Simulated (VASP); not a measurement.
# CsLuS2 (R-3m) in VASP: single point with PBEsol

Aim: the single point of CsLuS2 with PBEsol.

Program: VASP 6.6.1. These are calculated values, not measurements. Logs are shortened: lines on timing, memory, paths and dates and some standing lists are left out, and cuts for length are marked.

### 1 The cell of the first run

It takes space group R-3m (No. 166, trigonal). Conventional cell: a = 3.988 Å, b = 3.988 Å, c = 24.135 Å, α = 90.00°, β = 90.00°, γ = 120.00°. Within 4.7 Å of Cs (site symmetry -3m) lie 6 S at 3.47 Å and 6 Cs at 3.99 Å and 6 Lu at 4.63 Å. Lu (site symmetry -3m) has 6 S at 2.71 Å within 3.6 Å. S (site symmetry 3m) has 3 Lu at 2.71 Å and 3 Cs at 3.47 Å and 3 S at 3.67 Å within 3.7 Å.

### 2 Single point, PBEsol

Input file INCAR:

```
SYSTEM = CsLuS2
ALGO = Normal
EDIFF = 1E-6
ENCUT = 600
GGA = PS
GGA_COMPAT = .FALSE.
ISIF = 2
ISMEAR = 1
LASPH = .TRUE.
LCHARG = .FALSE.
LREAL = .FALSE.
LWAVE = .FALSE.
NBANDS = 31
NELM = 120
PREC = Accurate
SIGMA = 0.05
```

Input file KPOINTS:

```
k-points
0
G
  5 5 5
  0 0 0
```

Input file POSCAR:

```
CsLuS2
1.0
    1.9940150000      1.1512450000      8.0451290000
   -1.9940150000      1.1512450000      8.0451290000
    0.0000000000     -2.3024900000      8.0451290000
Cs Lu S
1 1 2
Direct
    0.0000000000      0.0000000000      0.0000000000
    0.5000000000      0.5000000000      0.5000000000
    0.7740830000      0.7740830000      0.7740830000
    0.2259170000      0.2259170000      0.2259170000
```

Potentials or basis: VASP PAW PBE potentials, release 64 (Cs_sv, Lu, S).

Run with:

```sh
$ cat potpaw_PBE.64/Cs_sv/POTCAR potpaw_PBE.64/Lu/POTCAR potpaw_PBE.64/S/POTCAR > POTCAR
$ mpirun -np 1 vasp_std > vasp.out
```

OUTCAR:

```text
SYSTEM = CsLuS2
   EDIFF = 1E-6
   ENCUT = 600
   GGA = PS
   ISIF = 2
   ISMEAR = 1
   LASPH = .TRUE.
   LREAL = .FALSE.
   NELM = 120
   PREC = Accurate

 ion  position               nearest neighbor table
   1  0.000  0.000  0.000-
   2  0.500  0.500  0.500-   4 2.71   3 2.71   4 2.71   4 2.71   3 2.71   3 2.71
   3  0.774  0.774  0.774-   2 2.71   2 2.71   2 2.71
   4  0.226  0.226  0.226-   2 2.71   2 2.71   2 2.71

  LATTYP: Found a trigonal (rhomboedric) cell.
 ALAT       =     8.3681277175
 COS(alpha) =     0.8864387308

  Lattice vectors:

 A1 = (   1.9940150000,   1.1512450000,   8.0451290000)
 A2 = (  -1.9940150000,   1.1512450000,   8.0451290000)
 A3 = (   0.0000000000,  -2.3024900000,   8.0451290000)

Analysis of symmetry for initial positions (statically):
=====================================================================
 Subroutine PRICEL returns:
 Original cell was already a primitive cell.

 Routine SETGRP: Setting up the symmetry group for a
 trigonal (rhombohedral) supercell.

 Subroutine GETGRP returns: Found 12 space group operations
 (whereof 12 operations were pure point group operations)
 out of a pool of 12 trial point group operations.

The static configuration has the point symmetry D_3d.

Analysis of symmetry for dynamics (positions and initial velocities):
=====================================================================
 Subroutine PRICEL returns:
 Original cell was already a primitive cell.

 Routine SETGRP: Setting up the symmetry group for a
 trigonal (rhombohedral) supercell.

 Subroutine GETGRP returns: Found 12 space group operations
 (whereof 12 operations were pure point group operations)
 out of a pool of 12 trial point group operations.

The dynamic configuration has the point symmetry D_3d.

 Subroutine INISYM returns: Found 12 space group operations
 (whereof 12 operations are pure point group operations),
 and found     1 'primitive' translations

----------------------------------------------------------------------------------------

                                     Primitive cell

  volume of cell :     110.8104
[... 80 lines left out ...]
   ICHARG =      2    charge: 1-file 2-atom 10-const
   ISPIN  =      1    spin polarized calculation?
   LNONCOLLINEAR =      F non collinear calculations
   LSORBIT =      F    spin-orbit coupling
   LASPH  =      T    aspherical Exc in radial PAW
   ENCUT  =  600.0 eV  44.10 Ry    6.64 a.u.  16.71 16.71 16.71*2*pi/ulx,y,z
   NELM   =    120;   NELMIN=  2; NELMDL= -5     # of ELM steps
   EDIFF  = 0.1E-05   stopping-criterion for ELM
   LREAL  =      F    real-space projection
   EDIFFG = 0.1E-04   stopping-criterion for IOM
   NSW    =      0    number of steps for IOM
   IBRION =     -1    ionic relax: 0-MD 1-quasi-New 2-CG
   NFREE  =      0    steps in history (QN), initial steepest desc. (CG)
   ISIF   =      2    stress and relaxation
   ISYM   =      2    0-nonsym 1-usesym 2-fastsym
   POTIM  = 0.5000    time-step for ionic-motion
   TEBEG  =    0.0;   TEEND  =   0.0 temperature during run
   PSTRESS=    0.0 pullay stress
   NELECT =      46.0000    total number of electrons
   NUPDOWN=      -1.0000    fix difference up-down
   EMIN   =  10.00;   EMAX   =-10.00  energy-range for DOS
   EFERMI =   0.00;   METHOD = LEGACY
   ISMEAR =     1;   SIGMA  =   0.05  broadening in eV -4-tet -1-fermi 0-gaus
   EFERMI_NEDOS =   21; number of points for ismear=-14 and -15
   IALGO  =     38    algorithm
   IMIX   =      4    mixing-type and parameters
     AMIX     =   0.40;   BMIX     =  1.00
     AMIX_MAG =   1.60;   BMIX_MAG =  1.00
  volume/ion in A,a.u.               =      27.70       186.95
  Fermi-wavevector in a.u.,A,eV,Ry     =   1.221239  2.307807 20.292061  1.491424
  Thomas-Fermi vector in A             =   2.356428
   LORBIT       =      0    0 simple, 1 ext, 2 COOP (PROOUT), +10 PAW based schemes
   GGA     = PS    functional components
   LHFCALC =     F    Hartree Fock is set to
   AEXX    =    0.0000 exact exchange contribution
   IVDW    =     0    specifies the selected vdW correction
   LEPSILON=     F    determine dielectric tensor
   LRPA    =     F    only Hartree local field effects (RPA)
 non-spin polarized calculation
 Methfessel and Paxton  Order N= 1 SIGMA  =   0.05
  energy-cutoff  :      600.00
  volume of cell :      110.81
 maximum number of plane-waves:      3714
 NGX is ok and might be reduce to    70
   NGX = 33   NGY = 33   NGZ = 33

 number of electron      46.0000005 magnetization

 Free energy of the ion-electron system (eV)
  ---------------------------------------------------
  ext. energy  EPLUGINS =         0.00000000
  ---------------------------------------------------
  free energy    TOTEN  =       -21.96695405 eV

  energy without entropy =      -21.96715079  energy(sigma->0) =      -21.96701963

 E-fermi :   2.2601     XC(G=0):  -9.5617

 val. band max:        2.2302199104   @ k =   0.0000   0.0000   0.0000
 cond. band min:       4.2394449332   @ k =  -0.4000  -0.4000   0.2000
 fundamental gap:      2.0092250228
 Fermi energy:         2.2600740414

 k-point     1 :       0.0000    0.0000    0.0000
  band No.  band energies     occupation
      1     -52.7557      2.00000
      2     -23.4903      2.00000
      3     -23.3751      2.00000
      4     -23.3751      2.00000
      5     -19.1667      2.00000
      6      -9.4701      2.00000
[... 635 lines left out ...]
     30       8.0300      0.00000
     31       8.0857      0.00000

------------------------ aborting loop because EDIFF is reached ----------------------------------------

  FORCE on cell =-STRESS in cart. coord.  units (eV):
  Direction    XX          YY          ZZ          XY          YZ          ZX
  --------------------------------------------------------------------------------------
  -------------------------------------------------------------------------------------
  Total       -0.7074701     -0.7074699     -1.2281933      0.0000000      0.0000000      0.0000000
  in kB      -10.2291185    -10.2291168    -17.7581143      0.0000000      0.0000000      0.0000000
  external PRESSURE =     -12.7387832 kB  Pullay stress =       0.0000000 kB

 VOLUME and BASIS-vectors are now :
 -----------------------------------------------------------------------------
  energy-cutoff  :      600.00
  volume of cell :      110.81
      direct lattice vectors                 reciprocal lattice vectors
     1.994015000  1.151245000  8.045129000     0.250750370  0.144770806  0.041432938
    -1.994015000  1.151245000  8.045129000    -0.250750370  0.144770806  0.041432938
     0.000000000 -2.302490000  8.045129000     0.000000000 -0.289541612  0.041432938

 POSITION                                       TOTAL-FORCE (eV/Angst)
 -----------------------------------------------------------------------------------
      0.00000      0.00000      0.00000         0.000000     -0.000000     -0.000000
      0.00000      0.00000     12.06769         0.000000     -0.000000     -0.000000
      0.00000      0.00000     18.68279         0.000000      0.000000     -0.068159
      0.00000      0.00000      5.45259         0.000000     -0.000000      0.068159
 -----------------------------------------------------------------------------------
    total drift:                                0.000000     -0.000000     -0.000000

  FREE ENERGIE OF THE ION-ELECTRON SYSTEM (eV)
  ---------------------------------------------------
  free  energy   TOTEN  =       -21.9669540455 eV

  energy  without entropy=      -21.9671507947  energy(sigma->0) =      -21.96701963
```

stdout:

```text
POSCAR found type information on POSCAR CsLuS
 POSCAR found :  3 types and       4 ions
 scaLAPACK will be used
 -----------------------------------------------------------------------------
|                                                                             |
|                                                                             |
|     You enforced a specific xc type in the INCAR file but a different       |
|     I HOPE YOU KNOW WHAT YOU ARE DOING!                                     |
|                                                                             |
 -----------------------------------------------------------------------------

 LDA part: xc-table for (Slater+PW92), standard interpolation
 POSCAR, INCAR and KPOINTS ok, starting setup
 FFT: planning ... GRIDC
 FFT: planning ... GRID_SOFT
 FFT: planning ... GRID
 WAVECAR not read
 entering main loop
```

It took 5.6 min on 1 thread of Intel Xeon 8481C, shared host; peak memory 0.68 GiB.

Results:

```yaml
Free_energy: -21.9670 eV
Pressure: -1.3 GPa
Largest_force: 0.068 eV/Å
Band_gap_on_the_k_mesh: 2.01 eV (least direct gap 2.58 eV)
```

Forces in eV/Å, atoms in the order of the input:
```
Cs   0.000  0.000  0.000
Lu   0.000  0.000  0.000
S    0.000  0.000 -0.068
S    0.000  0.000  0.068
```

Stress tensor (GPa, compression positive):
```
-1.02  0.00  0.00
 0.00 -1.02  0.00
 0.00  0.00 -1.78
```

Levels at points of the mesh, in eV from the valence-band top:
```csv
k point,band 19,band 20,band 21,band 22,band 23,band 24,band 25,band 26,band 27,band 28
"(0.00, 0.00, 0.00)",-1.76,-1.76,-0.15,0.00,0.00,2.58,3.52,3.64,3.64,5.22
```

Caveat: the PAW data sets were made with another functional, which shifts forces and pressure a little; spin-orbit coupling is left out, which moves the levels of the heavy elements.
